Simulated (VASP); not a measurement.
# NaLiICl (Pmmm) in VASP: further runs, part 2 of 2

VASP 6.6.1. Earlier steps stand in the parts before.

## 3. Single point, PBEsol (strain +0.0150 x Voigt [1, -1, 0, 0, 0, 0])

INCAR

```
PREC     = Accurate       # precision mode
ENCUT    = 520            # plane-wave cutoff, eV
EDIFF    = 1E-6           # SCF threshold, eV
ISMEAR   = 0              # smearing method
SIGMA    = 0.05           # smearing width, eV
LREAL    = F              # projectors in reciprocal space
LASPH    = T              # aspherical terms in the spheres
NELM     = 80             # most SCF steps
ALGO     = Normal         # electronic algorithm
ISIF     = 2              # what is computed and relaxed
LWAVE    = F              # write WAVECAR
LCHARG   = T              # write CHGCAR
GGA      = PS             # functional
LELF     = T              # ELF
LVHAR    = T            
NBANDS   = 20             # bands
```

KPOINTS

```
Automatic mesh
0
Gamma
  6 6 4
```

POSCAR

```
NaLiICl
1.0
    4.1530105400      0.0000000000      0.0000000000
    0.0000000000      4.0302614600      0.0000000000
    0.0000000000      0.0000000000      6.2153440000
Na Li I Cl
1 1 1 1
Direct
    0.5000000000      0.5000000000      0.5000000000
    0.0000000000      0.0000000000      0.0000000000
    0.5000000000      0.5000000000      0.0000000000
    0.0000000000      0.0000000000      0.5000000000
```

Potentials or basis: VASP PAW PBE potentials, release 64 (Na_pv, Li_sv, I, Cl).

Launch:

```sh
cat potpaw_PBE.64/Na_pv/POTCAR potpaw_PBE.64/Li_sv/POTCAR potpaw_PBE.64/I/POTCAR potpaw_PBE.64/Cl/POTCAR > POTCAR
mpirun -np 1 vasp_std > vasp.out
```

OUTCAR:

```text
PREC = Accurate
   ENCUT = 520
   EDIFF = 1E-6
   ISMEAR = 0
   LREAL = F
   LASPH = T
   NELM = 80
   ISIF = 2
   GGA = PS

 ion  position               nearest neighbor table
   1  0.500  0.500  0.500-   3 3.11   3 3.11
   2  0.000  0.000  0.000-   3 2.89   3 2.89   3 2.89   3 2.89
   3  0.500  0.500  0.000-   2 2.89   2 2.89   2 2.89   2 2.89   1 3.11   1 3.11
   4  0.000  0.000  0.500-

  LATTYP: Found a simple orthorhombic cell.
 ALAT       =     4.0302614600
 B/A-ratio  =     1.0304568528
 C/A-ratio  =     1.5421689292

  Lattice vectors:

 A1 = (   0.0000000000,  -4.0302614600,   0.0000000000)
 A2 = (   4.1530105400,   0.0000000000,   0.0000000000)
 A3 = (   0.0000000000,   0.0000000000,   6.2153440000)

Analysis of symmetry for initial positions (statically):
=====================================================================
 Subroutine PRICEL returns:
 Original cell was already a primitive cell.

 Routine SETGRP: Setting up the symmetry group for a
 simple orthorhombic supercell.

 Subroutine GETGRP returns: Found  8 space group operations
 (whereof  8 operations were pure point group operations)
 out of a pool of  8 trial point group operations.

The static configuration has the point symmetry D_2h.

Analysis of symmetry for dynamics (positions and initial velocities):
=====================================================================
 Subroutine PRICEL returns:
 Original cell was already a primitive cell.

 Routine SETGRP: Setting up the symmetry group for a
 simple orthorhombic supercell.

 Subroutine GETGRP returns: Found  8 space group operations
 (whereof  8 operations were pure point group operations)
 out of a pool of  8 trial point group operations.

The dynamic configuration has the point symmetry D_2h.
[... 118 lines left out ...]
   ISMEAR =     0;   SIGMA  =   0.05  broadening in eV -4-tet -1-fermi 0-gaus
   EFERMI_NEDOS =   21; number of points for ismear=-14 and -15
   IALGO  =     38    algorithm
   IMIX   =      4    mixing-type and parameters
     AMIX     =   0.40;   BMIX     =  1.00
     AMIX_MAG =   1.60;   BMIX_MAG =  1.00
  volume/ion in A,a.u.               =      26.01       175.51
  Fermi-wavevector in a.u.,A,eV,Ry     =   1.004056  1.897391 13.716431  1.008129
  Thomas-Fermi vector in A             =   2.136648
   LORBIT       =      0    0 simple, 1 ext, 2 COOP (PROOUT), +10 PAW based schemes
   GGA     = PS    functional components
   LHFCALC =     F    Hartree Fock is set to
   AEXX    =    0.0000 exact exchange contribution
   IVDW    =     0    specifies the selected vdW correction
   LEPSILON=     F    determine dielectric tensor
   LRPA    =     F    only Hartree local field effects (RPA)
 non-spin polarized calculation
 Gauss-broadening in eV      SIGMA  =   0.05
  energy-cutoff  :      520.00
  volume of cell :      104.03
 maximum number of plane-waves:      2816
 NGX is ok and might be reduce to    32
   NGX = 15   NGY = 15   NGZ = 23

 number of electron      23.9999998 magnetization

 Free energy of the ion-electron system (eV)
  ---------------------------------------------------
  ext. energy  EPLUGINS =         0.00000000
  ---------------------------------------------------
  free energy    TOTEN  =       -12.93680103 eV

  energy without entropy =      -12.93680103  energy(sigma->0) =      -12.93680103

 E-fermi :   1.2055     XC(G=0):  -8.1027

 val. band max:        0.8192351438   @ k =   0.5000   0.0000   0.5000
 cond. band min:       4.7539293426   @ k =   0.0000   0.0000   0.0000
 fundamental gap:      3.9346941988
 Fermi energy:         1.2055276111

 k-point     1 :       0.0000    0.0000    0.0000
  band No.  band energies     occupation
      1     -43.7913      2.00000
      2     -21.0246      2.00000
      3     -20.9819      2.00000
      4     -20.9769      2.00000
      5     -12.2816      2.00000
      6     -10.5928      2.00000
[... 541 lines left out ...]
     19      10.0904      0.00000
     20      10.3802      0.00000

 [... further k-points ...]

------------------------ aborting loop because EDIFF is reached ----------------------------------------

  FORCE on cell =-STRESS in cart. coord.  units (eV):
  Direction    XX          YY          ZZ          XY          YZ          ZX
  --------------------------------------------------------------------------------------
  -------------------------------------------------------------------------------------
  Total       -0.9723923     -0.3639736     -0.6599467      0.0000000      0.0000000      0.0000000
  in kB      -14.9758221     -5.6055604    -10.1638451      0.0000000      0.0000000      0.0000000
  external PRESSURE =     -10.2484092 kB  Pullay stress =       0.0000000 kB

 VOLUME and BASIS-vectors are now :
 -----------------------------------------------------------------------------
  energy-cutoff  :      520.00
  volume of cell :      104.03
      direct lattice vectors                 reciprocal lattice vectors
     4.153010540  0.000000000  0.000000000     0.240789179  0.000000000  0.000000000
     0.000000000  4.030261460  0.000000000     0.000000000  0.248122860  0.000000000
     0.000000000  0.000000000  6.215344000     0.000000000  0.000000000  0.160892140

 POSITION                                       TOTAL-FORCE (eV/Angst)
 -----------------------------------------------------------------------------------
      2.07651      2.01513      3.10767         0.000000      0.000000      0.000000
      0.00000      0.00000      0.00000         0.000000      0.000000      0.000000
      2.07651      2.01513      0.00000         0.000000      0.000000      0.000000
      0.00000      0.00000      3.10767         0.000000      0.000000      0.000000
 -----------------------------------------------------------------------------------
    total drift:                                0.000000     -0.000000     -0.000000

  FREE ENERGIE OF THE ION-ELECTRON SYSTEM (eV)
  ---------------------------------------------------
  free  energy   TOTEN  =       -12.9368010346 eV

  energy  without entropy=      -12.9368010346  energy(sigma->0) =      -12.93680103
```

OSZICAR:

```text
N       E                     dE             d eps       ncg     rms          rms(c)
DAV:   1     0.168238251066E+03    0.16824E+03   -0.10215E+04  1920   0.112E+03
DAV:   2     0.293897575508E+01   -0.16530E+03   -0.15716E+03  2260   0.260E+02
DAV:   3    -0.124104940530E+02   -0.15349E+02   -0.15266E+02  2400   0.811E+01
DAV:   4    -0.131646052151E+02   -0.75411E+00   -0.75192E+00  3432   0.165E+01
DAV:   5    -0.131724591649E+02   -0.78539E-02   -0.78477E-02  2372   0.154E+00    0.282E+00
DAV:   6    -0.129476512242E+02    0.22481E+00   -0.35421E-01  2432   0.343E+00    0.191E+00
DAV:   7    -0.129328433279E+02    0.14808E-01   -0.16686E-01  2568   0.206E+00    0.116E+00
DAV:   8    -0.129373120472E+02   -0.44687E-02   -0.25397E-02  2712   0.885E-01    0.245E-01
DAV:   9    -0.129365461042E+02    0.76594E-03   -0.42894E-03  2476   0.376E-01    0.839E-02
DAV:  10    -0.129367908741E+02   -0.24477E-03   -0.70949E-04  2268   0.150E-01    0.252E-02
DAV:  11    -0.129368001032E+02   -0.92292E-05   -0.36296E-05  2744   0.349E-02    0.740E-03
DAV:  12    -0.129368010346E+02   -0.93137E-06   -0.17896E-06  2140   0.122E-02
   1 F= -.12936801E+02 E0= -.12936801E+02  d E =-.581000E-29
```

stdout:

```text
POSCAR found type information on POSCAR NaLiI Cl
 POSCAR found :  4 types and       4 ions
 scaLAPACK will be used
 -----------------------------------------------------------------------------
|                                                                             |
|                                                                             |
|     You enforced a specific xc type in the INCAR file but a different       |
|     I HOPE YOU KNOW WHAT YOU ARE DOING!                                     |
|                                                                             |
 -----------------------------------------------------------------------------

 LDA part: xc-table for (Slater+PW92), standard interpolation
 POSCAR, INCAR and KPOINTS ok, starting setup
 FFT: planning ... GRIDC
 FFT: planning ... GRID_SOFT
 FFT: planning ... GRID
 WAVECAR not read
 entering main loop
```

It took 58 s on 1 thread of Intel Xeon Platinum 8488C (Sapphire Rapids), shared host; peak memory 0.26 GiB.

Results:

| Item | Value |
| --- | --- |
| Free energy | -12.9368 eV |
| Band gap on the k mesh | 3.93 eV (least direct gap 4.20 eV) |

Levels at points of the mesh, in eV from the valence-band top:
| k point | band 9 | band 10 | band 11 | band 12 | band 13 | band 14 | band 15 | band 16 |
| --- | --- | --- | --- | --- | --- | --- | --- | --- |
| (0.00, 0.00, 0.00) | -1.12 | -0.50 | -0.41 | -0.27 | 3.93 | 5.26 | 6.13 | 8.83 |
| (0.50, 0.00, 0.00) | -1.58 | -1.28 | -0.96 | 0.00 | 5.81 | 6.29 | 7.02 | 7.10 |
| (0.00, 0.50, 0.00) | -1.54 | -1.21 | -1.07 | -0.20 | 5.58 | 6.28 | 6.74 | 7.06 |
| (0.50, 0.50, 0.00) | -1.49 | -1.49 | -1.34 | -0.85 | 4.55 | 5.93 | 6.02 | 6.08 |
| (0.00, 0.00, 0.50) | -1.13 | -1.00 | -0.71 | -0.43 | 5.46 | 6.04 | 6.48 | 7.44 |
| (0.50, 0.00, 0.50) | -0.95 | -0.91 | -0.68 | 0.00 | 4.59 | 5.42 | 6.88 | 7.36 |
| (0.00, 0.50, 0.50) | -1.06 | -0.93 | -0.66 | -0.19 | 4.60 | 5.21 | 6.53 | 7.46 |
| (0.50, 0.50, 0.50) | -1.90 | -1.86 | -1.36 | -1.03 | 5.36 | 7.04 | 7.09 | 7.25 |

Caveat: the cell differs from its parent crystal (strain +0.0150 x Voigt [1, -1, 0, 0, 0, 0]); the cutoff is under 1.25 times the usual one of these potentials, so pressure, stress and relaxed cells hold a basis-set (Pulay) error; the PAW data sets were made with another functional, which shifts forces and pressure a little; spin-orbit coupling is left out, which moves the levels of the heavy elements.

## 4. Single point, PBEsol (strain +0.0225 x Voigt [1, -1, 0, 0, 0, 0])

INCAR

```
  ALGO = Normal
  EDIFF = 1E-7
  ENCUT = 520
  GGA = PS
  ISIF = 2
  ISMEAR = 0
  LASPH = T
  LCHARG = T
  LELF = T
  LREAL = F
  LVHAR = T
  LWAVE = F
  NBANDS = 20
  NELM = 80
  PREC = Accurate
  SIGMA = 0.05
```

KPOINTS

```
k-points
0
Gamma
  6 6 4
```

POSCAR, as its differences from that of step 3:

```diff
@@ -2,4 +2,4 @@
 1.0
-    4.1530105400      0.0000000000      0.0000000000
-    0.0000000000      4.0302614600      0.0000000000
+    4.1836978100      0.0000000000      0.0000000000
+    0.0000000000      3.9995741900      0.0000000000
     0.0000000000      0.0000000000      6.2153440000
```

Launch:

```sh
cat potpaw_PBE.64/Na_pv/POTCAR potpaw_PBE.64/Li_sv/POTCAR potpaw_PBE.64/I/POTCAR potpaw_PBE.64/Cl/POTCAR > POTCAR
mpirun -np 1 vasp_std > vasp.out
```

Wall time 68 s (1 thread of Intel Xeon Platinum 8488C (Sapphire Rapids), shared host); peak memory 0.27 GiB.

It converged, with:

```
Free energy            : -12.9313 eV
Band gap on the k mesh : 3.88 eV (least direct gap 4.13 eV)
```

Levels at points of the mesh, in eV from the valence-band top:
```tsv
k point	band 9	band 10	band 11	band 12	band 13	band 14	band 15	band 16
(0.00, 0.00, 0.00)	-1.13	-0.60	-0.46	-0.26	3.88	5.18	6.11	8.77
(0.50, 0.00, 0.00)	-1.64	-1.35	-0.98	0.00	5.81	6.23	6.93	7.14
(0.00, 0.50, 0.00)	-1.59	-1.24	-1.15	-0.29	5.47	6.23	6.60	6.98
(0.50, 0.50, 0.00)	-1.55	-1.54	-1.39	-0.90	4.50	5.88	5.95	6.04
(0.00, 0.00, 0.50)	-1.22	-1.02	-0.83	-0.41	5.39	5.98	6.45	7.36
(0.50, 0.00, 0.50)	-0.97	-0.96	-0.74	0.00	4.53	5.42	6.93	7.29
(0.00, 0.50, 0.50)	-1.14	-0.99	-0.71	-0.29	4.55	5.11	6.39	7.43
(0.50, 0.50, 0.50)	-1.97	-1.91	-1.42	-1.09	5.30	6.99	7.00	7.23
```

Caveat: the cell differs from its parent crystal (strain +0.0225 x Voigt [1, -1, 0, 0, 0, 0]); the cutoff is under 1.25 times the usual one of these potentials, so pressure, stress and relaxed cells hold a basis-set (Pulay) error; the PAW data sets were made with another functional, which shifts forces and pressure a little; spin-orbit coupling is left out, which moves the levels of the heavy elements. A k mesh can miss the band edges.

## 5. Single point, PBEsol (strain +0.0075 x Voigt [1, -1, 0, 0, 0, 0])

INCAR

```
PREC = Accurate ; ENCUT = 520
EDIFF = 1E-6 ; ISMEAR = 0
SIGMA = 0.05 ; LREAL = F
LASPH = T ; NELM = 60
ALGO = Normal ; ISIF = 2
LWAVE = F ; LCHARG = F
GGA = PS ; NBANDS = 20
```

KPOINTS

```
regular mesh
0
Gamma
  6 6 4
```

POSCAR, as its differences from that of step 4:

```diff
@@ -2,4 +2,4 @@
 1.0
-    4.1836978100      0.0000000000      0.0000000000
-    0.0000000000      3.9995741900      0.0000000000
+    4.1223232700      0.0000000000      0.0000000000
+    0.0000000000      4.0609487300      0.0000000000
     0.0000000000      0.0000000000      6.2153440000
```

Launch:

```sh
cat potpaw_PBE.64/Na_pv/POTCAR potpaw_PBE.64/Li_sv/POTCAR potpaw_PBE.64/I/POTCAR potpaw_PBE.64/Cl/POTCAR > POTCAR
mpirun -np 1 vasp_std > vasp.out
```

It took 54 s on 1 thread of Intel Xeon Platinum 8488C (Sapphire Rapids), shared host; peak memory 0.27 GiB.

Results (log left out):

| Quantity | Value |
| --- | --- |
| Free energy | -12.9401 eV |
| Band gap on the k mesh | 3.99 eV (least direct gap 4.27 eV) |

Levels at points of the mesh, in eV from the valence-band top:
```tsv
k point	band 9	band 10	band 11	band 12	band 13	band 14	band 15	band 16
(0.00, 0.00, 0.00)	-1.11	-0.39	-0.35	-0.28	3.99	5.33	6.16	8.89
(0.50, 0.00, 0.00)	-1.52	-1.21	-0.94	0.00	5.80	6.34	7.05	7.11
(0.00, 0.50, 0.00)	-1.50	-1.17	-0.99	-0.10	5.69	6.34	6.88	7.14
(0.50, 0.50, 0.00)	-1.44	-1.44	-1.29	-0.80	4.60	5.98	6.09	6.12
(0.00, 0.00, 0.50)	-1.05	-0.98	-0.59	-0.45	5.52	6.10	6.52	7.52
(0.50, 0.00, 0.50)	-0.93	-0.86	-0.62	0.00	4.64	5.42	6.84	7.44
(0.00, 0.50, 0.50)	-0.98	-0.87	-0.61	-0.10	4.65	5.32	6.66	7.49
(0.50, 0.50, 0.50)	-1.84	-1.82	-1.31	-0.98	5.41	7.09	7.18	7.26
```

Caveat: the cell differs from its parent crystal (strain +0.0075 x Voigt [1, -1, 0, 0, 0, 0]); the cutoff is under 1.25 times the usual one of these potentials, so pressure, stress and relaxed cells hold a basis-set (Pulay) error; the PAW data sets were made with another functional, which shifts forces and pressure a little; spin-orbit coupling is left out, which moves the levels of the heavy elements.

## 6. Overview

```csv
cell,gap on the mesh (eV)
"a = 3.969, b = 4.214, c = 6.215 Å, 4 atoms",3.81
"a = 4.153, b = 4.030, c = 6.215 Å, 4 atoms",3.93
"a = 4.184, b = 4.000, c = 6.215 Å, 4 atoms",3.88
"a = 4.122, b = 4.061, c = 6.215 Å, 4 atoms",3.99
```

Alike in all rows: task single point; level PBEsol; potentials or basis VASP PAW PBE potentials, release 64 (Na_pv, Li_sv, I, Cl); no spin polarisation; k mesh 6 × 6 × 4; cutoff (eV) 520; smearing gaussian 0.05 eV.

Caveats: the cutoff is under 1.25 times the usual one of these potentials, so pressure, stress and relaxed cells hold a basis-set (Pulay) error; the PAW data sets were made with another functional, which shifts forces and pressure a little; spin-orbit coupling is left out, which moves the levels of the heavy elements.

Absolute energies hang on the potentials; compare differences alone.
